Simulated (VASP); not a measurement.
Input of a VASP 6.6.1 run:

Contents of INCAR:

```
SYSTEM = Pb4Cl2O2F
ALGO     = Fast           ! electronic algorithm
EDIFF    = 1E-6           ! SCF threshold, eV
ENCUT    = 520            ! plane-wave cutoff, eV
GGA      = PS             ! functional
ISIF     = 2              ! what is computed and relaxed
ISMEAR   = 0              ! smearing method
LASPH    = .True.         ! aspherical terms in the spheres
LCHARG   = .False.        ! write CHGCAR
LREAL    = .False.        ! projectors in reciprocal space
LWAVE    = .False.        ! write WAVECAR
NBANDS   = 54             ! bands
NELM     = 60             ! most SCF steps
PREC     = Accurate       ! precision mode
SIGMA    = 0.1            ! smearing width, eV
```

The input KPOINTS:

```
k-points
0
Gamma
  3 3 3
  0 0 0
```

POSCAR

```
Pb4Cl2O2F
1.0
   -5.7242613200      0.0000000000      0.0000000000
    0.0000000000     -2.8621306600      6.2745769100
    0.0000000000      2.8621306600      6.2745769100
Pb O F Cl
4 2 1 2
Direct
    0.7956357590      0.8943470686      0.3805529150
    0.2453747168      0.4160870021      0.8971331749
    0.7531653010      0.6014541709      0.0824757676
    0.2029114212      0.1180224328      0.6042367833
   -0.0007333697      0.2603434128      0.2382242269
   -0.0007251591      0.7575082269      0.7410662801
    0.4992598766      1.2014842155      0.2970754699
    0.7766191569      0.2451929768      0.7553740878
    0.2219100298      0.7431933086      0.2533341210
```

Potentials or basis: VASP PAW PBE potentials, release 64 (Pb_d, O, F, Cl).

Command:

```sh
$ cat potpaw_PBE.64/Pb_d/POTCAR potpaw_PBE.64/O/POTCAR potpaw_PBE.64/F/POTCAR potpaw_PBE.64/Cl/POTCAR > POTCAR
$ mpirun -np 1 vasp_std > vasp.out
```

Question: Estimate the band gap on the k mesh.

Answer: None (metal or under the smearing width).

Question: Estimate the pressure.

Answer: -1.1 GPa.

Forces on the atoms (eV/Å):
```
Pb   0.012  0.002 -0.025
Pb  -0.018 -0.004 -0.021
Pb   0.018 -0.004  0.020
Pb  -0.012  0.002  0.024
O    0.000 -0.001  0.000
O    0.000  0.002  0.000
F    0.000  0.002  0.000
Cl   0.000  0.000  0.000
Cl   0.000  0.000  0.001
```

Caveat: the k mesh is coarse (spacing up to 0.40 Å⁻¹), so the values aren't converged; the PAW data sets were made with another functional, which shifts forces and pressure a little; an odd number of electrons without spin polarisation forces a metal; a magnetic or distorted state may lie lower. Spin-orbit coupling is left out, which matters for the levels of Pb.

The PBEsol single point behind this (9 atoms in its input) took 2.6 min of wall time on one MPI rank of AMD EPYC 9R45 (Zen 5). The host was shared, so the time is rough.
